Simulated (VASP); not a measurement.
# Relaxed cell of SrZn2Ge2: a test of cutoff and mesh

How far does the relaxed cell of SrZn2Ge2 depend on cutoff and k mesh? The starting structure is a cell with measured lattice constants from the literature and the atomic positions of a computed structure of the Materials Project. The first relaxation on each setting starts from this cell expanded by 3 % in volume.

Method: Kohn-Sham DFT with plane waves and PAW; PBEsol, in VASP 6.6.1.

### Step 1. The starting structure

Symmetry: I4/mmm, No. 139, tetragonal system. The conventional cell has a = 4.391 Å, b = 4.391 Å, c = 10.632 Å, α = 90.00°, β = 90.00°, γ = 90.00°. Nearest to Sr lie 8 Ge at 3.36 Å and 8 Zn at 3.45 Å. Nearest to Ge lie 1 Ge at 2.56 Å and 4 Zn at 2.59 Å and 4 Sr at 3.36 Å. Zn has 4 Ge at 2.59 Å and 4 Zn at 3.10 Å and 4 Sr at 3.45 Å nearest. Farther neighbours are not listed.

### Step 2. Reference relaxation

This run starts from the cell of an earlier relaxation, which isn't shown; the restart sets up the plane waves anew.

INCAR

```
SYSTEM = SrZn2Ge2
PREC = Accurate
ENCUT = 450
EDIFF = 1E-06
NELM = 100
ISMEAR = 1
SIGMA = 0.15
LREAL = .FALSE.
ALGO = Normal
GGA = PS
NBANDS = 38
LORBIT = 11
LWAVE = .FALSE.
LCHARG = .FALSE.
KPAR = 8
IBRION = 2
NSW = 50
ISIF = 3
EDIFFG = -0.006
```

POSCAR

```
SrZn2Ge2
1.0
   -4.3477974351      0.0000000000      0.0000000000
    0.0000000000      4.3477974351      0.0000000000
    2.1738987176     -2.1738987176     -5.2381795446
Sr Ge Zn
1 2 2
Direct
    0.0000000000      0.0000000000      0.0000000000
    0.6203593101      0.6203593101      0.2407186203
    0.3796406899      0.3796406899      0.7592813797
    0.7500000000      0.2500000000      0.5000000000
    0.2500000000      0.7500000000      0.5000000000
```

KPOINTS

```
Automatic mesh
0
Gamma
8 8 8
0 0 0
```

Potentials, in the order of the species: Sr_sv, Ge_d and Zn (PBE family, release 64).

On the command line:

```
> mpirun -np 8 vasp_std
```

What it wrote:

```text
[banner, memory and clock lines left out]
running    8 mpi-ranks, on    1 nodes
 distrk:  each k-point on    1 cores,    8 groups
 distr:  one band on    1 cores,    1 groups

 POSCAR found type information on POSCAR SrGeZn
 POSCAR found :  3 types and       5 ions
|                                                                             |
|           W    W    AA    RRRRR   N    N  II  N    N   GGGG   !!!           |
|           W    W   A  A   R    R  NN   N  II  NN   N  G    G  !!!           |
|           W    W  A    A  R    R  N N  N  II  N N  N  G       !!!           |
|           W WW W  AAAAAA  RRRRR   N  N N  II  N  N N  G  GGG   !            |
|           WW  WW  A    A  R   R   N   NN  II  N   NN  G    G                |
|           W    W  A    A  R    R  N    N  II  N    N   GGGG   !!!           |
|                                                                             |
|     For optimal performance we recommend to set                             |
|       NCORE = 2 up to number-of-cores-per-socket                            |
|     NCORE specifies how many cores store one orbital (NPAR=cpu/NCORE).      |
|     This setting can greatly improve the performance of VASP for DFT.       |
|     The default, NCORE=1 might be grossly inefficient on modern             |
|     multi-core architectures or massively parallel machines. Do your        |
|     Unfortunately you need to use the default for GW and RPA                |
|     calculations (for HF NCORE is supported but not extensively tested      |
|     yet).                                                                   |
|                                                                             |

|                                                                             |
|               ----> ADVICE to this user running VASP <----                  |
|                                                                             |
|     You enforced a specific xc type in the INCAR file but a different       |
|     [... a line on the potential file left out ...]
|     I HOPE YOU KNOW WHAT YOU ARE DOING!                                     |
|                                                                             |

 LDA part: xc-table for (Slater+PW92), standard interpolation
 POSCAR, INCAR and KPOINTS ok, starting setup
 FFT: planning ... GRIDC
 FFT: planning ... GRID_SOFT
 FFT: planning ... GRID
 WAVECAR not read
 entering main loop
       N       E                     dE             d eps       ncg     rms          rms(c)
DAV:   1     0.559297738825E+03    0.55930E+03   -0.27588E+04  5148   0.332E+03
DAV:   2     0.736513146228E+02   -0.48565E+03   -0.46856E+03  4484   0.783E+02
DAV:   3    -0.128940435263E+02   -0.86545E+02   -0.85274E+02  4832   0.205E+02
DAV:   4    -0.175808277142E+02   -0.46868E+01   -0.46544E+01  5822   0.519E+01
DAV:   5    -0.177625576702E+02   -0.18173E+00   -0.18142E+00  6834   0.920E+00    0.192E+01
DAV:   6    -0.169054269605E+02    0.85713E+00   -0.43827E+00  6232   0.309E+01    0.108E+01
DAV:   7    -0.168560804888E+02    0.49346E-01   -0.10516E+00  5538   0.103E+01    0.386E+00
DAV:   8    -0.168447135048E+02    0.11367E-01   -0.90315E-02  6326   0.314E+00    0.714E-01
DAV:   9    -0.168433436928E+02    0.13698E-02   -0.11873E-02  6270   0.670E-01    0.172E-01
DAV:  10    -0.168432895169E+02    0.54176E-04   -0.15836E-03  5788   0.295E-01    0.763E-02
DAV:  11    -0.168432995868E+02   -0.10070E-04   -0.20361E-04  5728   0.115E-01    0.183E-02
DAV:  12    -0.168433019974E+02   -0.24105E-05   -0.19272E-05  5336   0.356E-02    0.846E-03
DAV:  13    -0.168433025879E+02   -0.59052E-06   -0.32282E-06  4982   0.170E-02
   1 F= -.16843303E+02 E0= -.16843358E+02  d E =-.168433E+02
[...]
2 F= -.16843341E+02 E0= -.16843403E+02  d E =-.379181E-04
[...]
3 F= -.16843320E+02 E0= -.16843377E+02  d E =-.176362E-04
[...]
4 F= -.16843333E+02 E0= -.16843393E+02  d E =-.308511E-04
[...]
5 F= -.16843332E+02 E0= -.16843392E+02  d E =-.296282E-04
[...]
6 F= -.16843333E+02 E0= -.16843393E+02  d E =-.305857E-04
 curvature:  -0.01 expect dE=-0.110E-06 dE for cont linesearch -0.957E-07
 ZBRENT: accuracy reached
 trial: gam=-0.20484 g(F)=  0.247E-06 g(S)=  0.163E-04 ort = 0.266E-04 (trialstep = 0.931E+00)
 search vector abs. value=  0.768E-05
 bond charge predicted
       N       E                     dE             d eps       ncg     rms          rms(c)
DAV:   1    -0.168433999647E+02   -0.66576E-04   -0.10405E-03  5398   0.349E-01    0.531E-02
DAV:   2    -0.168433566774E+02    0.43287E-04   -0.16952E-04  5128   0.180E-01    0.250E-02
DAV:   3    -0.168433449771E+02    0.11700E-04   -0.13717E-05  6164   0.427E-02    0.118E-02
DAV:   4    -0.168433420795E+02    0.28976E-05   -0.50688E-06  6352   0.168E-02    0.596E-03
DAV:   5    -0.168433422335E+02   -0.15396E-06   -0.79954E-07  2902   0.813E-03
   7 F= -.16843342E+02 E0= -.16843406E+02  d E =-.905989E-05
 trial-energy change:   -0.000009  1 .order   -0.000007   -0.000010   -0.000004
 step:   1.4348(harm=  1.4348)  dis= 0.00006  next Energy=   -16.843341 (dE=-0.794E-05)
 reached required accuracy - stopping structural energy minimisation
```

Run time: 2.2 min. Hardware: 8 MPI ranks of AMD EPYC 7R13 (Zen 3), shared host; peak memory 2.5 GiB; 18 min of CPU time.

The logs omit lines about the potential files and the build; timing stands in the text.

Parts of OUTCAR (step 2):

```text
ion  position               nearest neighbor table
   1  0.000  0.000  0.000-   2 3.32   3 3.32   2 3.32   3 3.32   3 3.32   2 3.32   3 3.32   2 3.32
                             4 3.40   5 3.40   5 3.40   4 3.40   5 3.40   4 3.40   5 3.40   4 3.40
   2  0.620  0.620  0.241-   3 2.52   4 2.56   5 2.56   4 2.56   5 2.56   1 3.32   1 3.32   1 3.32
                             1 3.32   1 3.98
   3  0.380  0.380  0.759-   2 2.52   4 2.56   5 2.56   5 2.56   4 2.56   1 3.32   1 3.32   1 3.32
                             1 3.32   1 3.98
   4  0.750  0.250  0.500-   2 2.56   3 2.56   3 2.56   2 2.56   1 3.40   1 3.40   1 3.40   1 3.40

  LATTYP: Found a body centered tetragonal cell.
 ALAT       =     4.3477974351
 C/A-ratio  =     2.4095784695

 Subroutine GETGRP returns: Found 16 space group operations
 (whereof 16 operations were pure point group operations)

The static configuration has the point symmetry D_4h.

 Found     59 irreducible k-points:

   k-points           NKPTS =     59   k-points in BZ     NKDIM =     59   number of bands    NBANDS=     38

   dimension x,y,z NGX =    30 NGY =   30 NGZ =   42
   dimension x,y,z NGXF=    60 NGYF=   60 NGZF=   84

   ENCUT  =  450.0 eV  33.07 Ry    5.75 a.u.   7.52  7.52 10.51*2*pi/ulx,y,z

   NELECT =      62.0000    total number of electrons

 k-points in reciprocal lattice and weights: Automatic mesh
   0.00000000  0.00000000  0.00000000       0.002
   0.12500000  0.00000000  0.00000000       0.016
   0.25000000  0.00000000  0.00000000       0.016
   0.37500000  0.00000000 -0.00000000       0.016
   0.50000000  0.00000000  0.00000000       0.008
   0.12500000  0.12500000  0.00000000       0.016
   0.25000000  0.12500000  0.00000000       0.031
   0.37500000  0.12500000  0.00000000       0.031
   0.50000000  0.12500000  0.00000000       0.031
[...]
0.12500000  0.12500000  0.37500000       0.008
   0.00000000  0.00000000  0.50000000       0.002

 average (electrostatic) potential at core
       1 -36.6245       2 -74.2328       3 -74.2328       4 -35.1736       5 -35.1736

 E-fermi :   4.7029

 k-point     1 :       0.0000    0.0000    0.0000
  band No.  band energies     occupation
    ...
     29       2.2088      2.00000
     30       4.2309      2.00008
     31       4.2791      2.00048
     32       4.2791      2.00048
     33       4.6066      1.87596
     34       6.1476     -0.00000
     35       6.8842     -0.00000
     36       8.3073      0.00000
     37       9.3550      0.00000
     38      10.2292      0.00000

 k-point     2 :       0.1250    0.0000    0.0000
  band No.  band energies     occupation
    ...
     27      -0.5021      2.00000
     28       1.5212      2.00000
     29       2.3402      2.00000
     30       3.3385      2.00000
     31       4.1224      2.00000
     32       4.7689      0.32936
     33       5.4772     -0.00000
     34       6.3028     -0.00000
     35       7.6915     -0.00000
     36       8.6433      0.00000
    ...

 k-point     3 :       0.2500    0.0000    0.0000
  band No.  band energies     occupation
    ...
     27      -0.2816      2.00000
     28       0.6701      2.00000
     29       2.6283      2.00000
     30       2.6728      2.00000
     31       3.9230      2.00000
     32       5.0946     -0.00138
     33       6.1730     -0.00000
     34       7.2834     -0.00000
     35       8.3217      0.00000
     36       8.7039      0.00000
    ...

  Total        0.0173318      0.0173318     -0.0124099      0.0000000     -0.0000000      0.0000000
  in kB        0.2807004      0.2807004     -0.2009876      0.0000000     -0.0000000      0.0000000
  external PRESSURE =       0.1201378 kB  Pullay stress =       0.0000000 kB

  energy-cutoff  :      450.00
  volume of cell :       98.93
      direct lattice vectors                 reciprocal lattice vectors
    -4.347148887  0.000000000 -0.000000000    -0.230035829 -0.000000000 -0.095514292
    -0.000000000  4.347148887 -0.000000000     0.000000000  0.230035829 -0.095514292
     2.173574444 -2.173574444 -5.234818686     0.000000000 -0.000000000 -0.191028584

 POSITION                                       TOTAL-FORCE (eV/Angst)
 -----------------------------------------------------------------------------------
     -4.34715      0.00000     -0.00000        -0.000000      0.000000     -0.000000
     -2.17357      2.17357     -1.26027         0.000000     -0.000000     -0.002836
     -0.00000      0.00000     -3.97455        -0.000000      0.000000      0.002836
     -2.17357     -0.00000     -2.61741         0.000000     -0.000000     -0.000000
      0.00000      2.17357     -2.61741        -0.000000     -0.000000      0.000000
 -----------------------------------------------------------------------------------
    total drift:                               -0.000000      0.000000      0.000000

  FREE ENERGIE OF THE ION-ELECTRON SYSTEM (eV)
  ---------------------------------------------------
  free  energy   TOTEN  =       -16.8433422335 eV

  energy  without entropy=      -16.8435340614  energy(sigma->0) =      -16.84340618

 reached required accuracy - stopping structural energy minimisation

 total charge
# of ion       s       p       d       tot
------------------------------------------
    1        2.008   5.736   0.258   8.002
    2        1.130   1.262  10.009  12.401
    3        1.130   1.262  10.009  12.401
    4        0.604   0.478   9.728  10.810
    5        0.604   0.478   9.728  10.810
--------------------------------------------------
tot          5.475   9.216  39.733  54.424

[... 3 further parts left out ...]
```

The PAW data sets were made with PBE, which is usual practice but a small mismatch for other functionals. The run keeps the 16 symmetry operations of its start, so it cannot find a distortion of lower symmetry.

The reference relaxation ends at 19.785 Å³ an atom.

### Step 3. Relaxation with a cutoff of 310 eV

Against step 2 the input has ENCUT = 310. This run starts from the cell of an earlier relaxation, which isn't shown; the restart sets up the plane waves anew.

INCAR, as its differences from that of step 2:

```diff
@@ -2,3 +2,3 @@
 PREC = Accurate
-ENCUT = 450
+ENCUT = 310
 EDIFF = 1E-06
```

POSCAR

```
SrZn2Ge2
1.0
   -4.3513622510      0.0000000000      0.0000000000
    0.0000000000      4.3513622510      0.0000000000
    2.1756811256     -2.1756811256     -5.2306093588
Sr Ge Zn
1 2 2
Direct
    0.0000000000      0.0000000000      0.0000000000
    0.6204464338      0.6204464338      0.2408928677
    0.3795535662      0.3795535662      0.7591071323
    0.7500000000      0.2500000000      0.5000000000
    0.2500000000      0.7500000000      0.5000000000
```

KPOINTS is that of step 2.

On the command line:

```
> mpirun -np 8 vasp_std
```

What it wrote:

```text
[banner, memory and clock lines left out]
running    8 mpi-ranks, on    1 nodes
[...]
[... a notice as in an earlier step ...]

 [... a notice as in an earlier step ...]

 LDA part: xc-table for (Slater+PW92), standard interpolation
 POSCAR, INCAR and KPOINTS ok, starting setup
[...]
entering main loop
       N       E                     dE             d eps       ncg     rms          rms(c)
DAV:   1     0.471679591252E+03    0.47168E+03   -0.22217E+04  5166   0.266E+03
DAV:   2     0.545697468043E+02   -0.41711E+03   -0.40294E+03  4484   0.636E+02
DAV:   3    -0.145223936586E+02   -0.69092E+02   -0.68140E+02  4926   0.173E+02
DAV:   4    -0.176338150583E+02   -0.31114E+01   -0.30955E+01  5780   0.405E+01
[...]
DAV:  11    -0.168463082188E+02   -0.92275E-05   -0.18595E-04  5718   0.106E-01    0.173E-02
DAV:  12    -0.168463106568E+02   -0.24380E-05   -0.17080E-05  5090   0.309E-02    0.821E-03
DAV:  13    -0.168463113274E+02   -0.67059E-06   -0.29583E-06  4910   0.158E-02
   1 F= -.16846311E+02 E0= -.16846407E+02  d E =-.168463E+02
[...]
N       E                     dE             d eps       ncg     rms          rms(c)
DAV:   1    -0.168567765142E+02   -0.10466E-01   -0.14369E-01  5180   0.478E+00    0.694E-01
DAV:   2    -0.168484701559E+02    0.83064E-02   -0.28821E-02  5274   0.243E+00    0.279E-01
DAV:   3    -0.168469496352E+02    0.15205E-02   -0.17864E-03  6550   0.486E-01    0.133E-01
DAV:   4    -0.168465472197E+02    0.40242E-03   -0.66107E-04  6950   0.166E-01    0.836E-02
DAV:   5    -0.168465441023E+02    0.31174E-05   -0.58221E-05  5712   0.534E-02    0.677E-02
DAV:   6    -0.168465364049E+02    0.76974E-05   -0.19312E-05  6402   0.453E-02    0.957E-03
DAV:   7    -0.168465370396E+02   -0.63469E-06   -0.54135E-06  5170   0.220E-02
   2 F= -.16846537E+02 E0= -.16846639E+02  d E =-.225712E-03
 trial-energy change:   -0.000226  1 .order   -0.000255   -0.000488   -0.000022
 step:   1.0803(harm=  1.0474)  dis= 0.00019  next Energy=   -16.846538 (dE=-0.227E-03)
 reached required accuracy - stopping structural energy minimisation
```

Wall time 54 s (8 MPI ranks); peak memory 1.8 GiB; 7 min of CPU time.

From OUTCAR (step 3):

```text
  Total       -0.0042376     -0.0042376     -0.0106159      0.0000000     -0.0000000      0.0000000
  in kB       -0.0688105     -0.0688105     -0.1723834      0.0000000     -0.0000000      0.0000000
  external PRESSURE =      -0.1033348 kB  Pullay stress =       0.0000000 kB

 POSITION                                       TOTAL-FORCE (eV/Angst)
 -----------------------------------------------------------------------------------
     -0.00000      0.00000     -0.00000         0.000000      0.000000      0.000000
     -2.17289      2.17289     -1.25871        -0.000000      0.000000      0.003701
     -0.00000      0.00000     -3.96572         0.000000     -0.000000     -0.003701
     -2.17289     -0.00000     -2.61222        -0.000000      0.000000     -0.000000
      0.00000      2.17289     -2.61222         0.000000     -0.000000      0.000000
 -----------------------------------------------------------------------------------
    total drift:                                0.000000     -0.000000     -0.000000

  FREE ENERGIE OF THE ION-ELECTRON SYSTEM (eV)
  ---------------------------------------------------
  free  energy   TOTEN  =       -16.8465370396 eV

  energy  without entropy=      -16.8468424019  energy(sigma->0) =      -16.84663883

[... 2 parts as in an earlier step ...]

[... 2 further parts left out ...]
[key lines of the parts left out:]
E-fermi :   4.7241
```

With a cutoff of 310 eV the cell ends at 19.733 Å³ an atom, -0.26 % from the reference.

### Step 4. Relaxation with a 4×4×4 mesh

Against step 2 the input has a 4×4×4 mesh. This run starts from the cell of an earlier relaxation, which isn't shown; the restart sets up the plane waves anew.

INCAR, as its differences from that of step 3:

```diff
@@ -2,3 +2,3 @@
 PREC = Accurate
-ENCUT = 310
+ENCUT = 450
 EDIFF = 1E-06
```

POSCAR

```
SrZn2Ge2
1.0
   -4.3822505386      0.0000000000      0.0000000000
    0.0000000000      4.3822505386      0.0000000000
    2.1911252694     -2.1911252694     -5.1609041629
Sr Ge Zn
1 2 2
Direct
    0.0000000000      0.0000000000      0.0000000000
    0.6219185094      0.6219185094      0.2438370187
    0.3780814906      0.3780814906      0.7561629813
    0.7500000000      0.2500000000      0.5000000000
    0.2500000000      0.7500000000      0.5000000000
```

KPOINTS

```
Automatic mesh
0
Gamma
4 4 4
0 0 0
```

On the command line:

```
> mpirun -np 8 vasp_std
```

What it wrote:

```text
[... set-up lines as in an earlier step ...]
 entering main loop
       N       E                     dE             d eps       ncg     rms          rms(c)
DAV:   1     0.552892167579E+03    0.55289E+03   -0.27719E+04  1156   0.333E+03
DAV:   2     0.734795824771E+02   -0.47941E+03   -0.46300E+03   988   0.784E+02
DAV:   3    -0.129038657737E+02   -0.86383E+02   -0.85174E+02  1072   0.204E+02
DAV:   4    -0.175225636269E+02   -0.46187E+01   -0.45951E+01  1332   0.519E+01
[...]
DAV:  11    -0.168081050198E+02   -0.71171E-05   -0.21640E-04  1224   0.113E-01    0.165E-02
DAV:  12    -0.168081073599E+02   -0.23402E-05   -0.19202E-05  1224   0.373E-02    0.783E-03
DAV:  13    -0.168081077602E+02   -0.40024E-06   -0.26796E-06  1006   0.154E-02
   1 F= -.16808108E+02 E0= -.16808331E+02  d E =-.168081E+02
[...]
N       E                     dE             d eps       ncg     rms          rms(c)
DAV:   1    -0.168110568222E+02   -0.29495E-02   -0.41074E-02  1158   0.265E+00    0.369E-01
DAV:   2    -0.168087257076E+02    0.23311E-02   -0.82251E-03  1196   0.135E+00    0.148E-01
DAV:   3    -0.168082944169E+02    0.43129E-03   -0.51630E-04  1498   0.274E-01    0.705E-02
DAV:   4    -0.168081773436E+02    0.11707E-03   -0.18594E-04  1544   0.906E-02    0.420E-02
DAV:   5    -0.168081767919E+02    0.55164E-06   -0.16846E-05  1228   0.302E-02    0.339E-02
DAV:   6    -0.168081757160E+02    0.10759E-05   -0.51512E-06  1202   0.243E-02    0.467E-03
DAV:   7    -0.168081761913E+02   -0.47530E-06   -0.14030E-06   716   0.119E-02
   2 F= -.16808176E+02 E0= -.16808376E+02  d E =-.684311E-04
 trial-energy change:   -0.000068  1 .order   -0.000080   -0.000140   -0.000020
 step:   1.1652(harm=  1.1652)  dis= 0.00002  next Energy=   -16.808189 (dE=-0.814E-04)
 reached required accuracy - stopping structural energy minimisation
```

The job ended after 25 s (8 MPI ranks; peak memory 1.7 GiB; 3.1 min of CPU time).

Parts of OUTCAR (step 4):

```text
  Total       -0.0080228     -0.0080228     -0.0129079      0.0000000     -0.0000000      0.0000000
  in kB       -0.1299513     -0.1299513     -0.2090787      0.0000000     -0.0000000      0.0000000
  external PRESSURE =      -0.1563271 kB  Pullay stress =       0.0000000 kB

 POSITION                                       TOTAL-FORCE (eV/Angst)
 -----------------------------------------------------------------------------------
     -0.00000      0.00000     -0.00000        -0.000000      0.000000     -0.000000
     -2.18981      2.18981     -1.25744        -0.000000      0.000000      0.001564
      0.00000     -0.00000     -3.89937         0.000000     -0.000000     -0.001564
     -2.18981     -0.00000     -2.57841        -0.000000      0.000000     -0.000000
      0.00000      2.18981     -2.57841        -0.000000     -0.000000      0.000000
 -----------------------------------------------------------------------------------
    total drift:                               -0.000000      0.000000      0.000000

  FREE ENERGIE OF THE ION-ELECTRON SYSTEM (eV)
  ---------------------------------------------------
  free  energy   TOTEN  =       -16.8081761913 eV

  energy  without entropy=      -16.8087759729  energy(sigma->0) =      -16.80837612

[... 1 part as in an earlier step ...]

[... 3 further parts left out ...]
[key lines of the parts left out:]
E-fermi :   4.6099
```

With a 4×4×4 mesh the cell ends at 19.783 Å³ an atom, -0.01 % from the reference, a by +0.7 % and c by -1.5 %.

(Continued in part 2 of 2.)

[Lines on the potential files, build, host, timing and source positions are cut from VASP's logs without a mark.]

[Logs are printed without paths, hosts, clocks, repeated set-up lines and the standing remarks that a program may print on its own settings, such as how far it seeks lower states.]

[Hosts, paths, dates, database ids (printed as entryN), source tags and the programs' standing remarks are cut or masked in the printed files.]
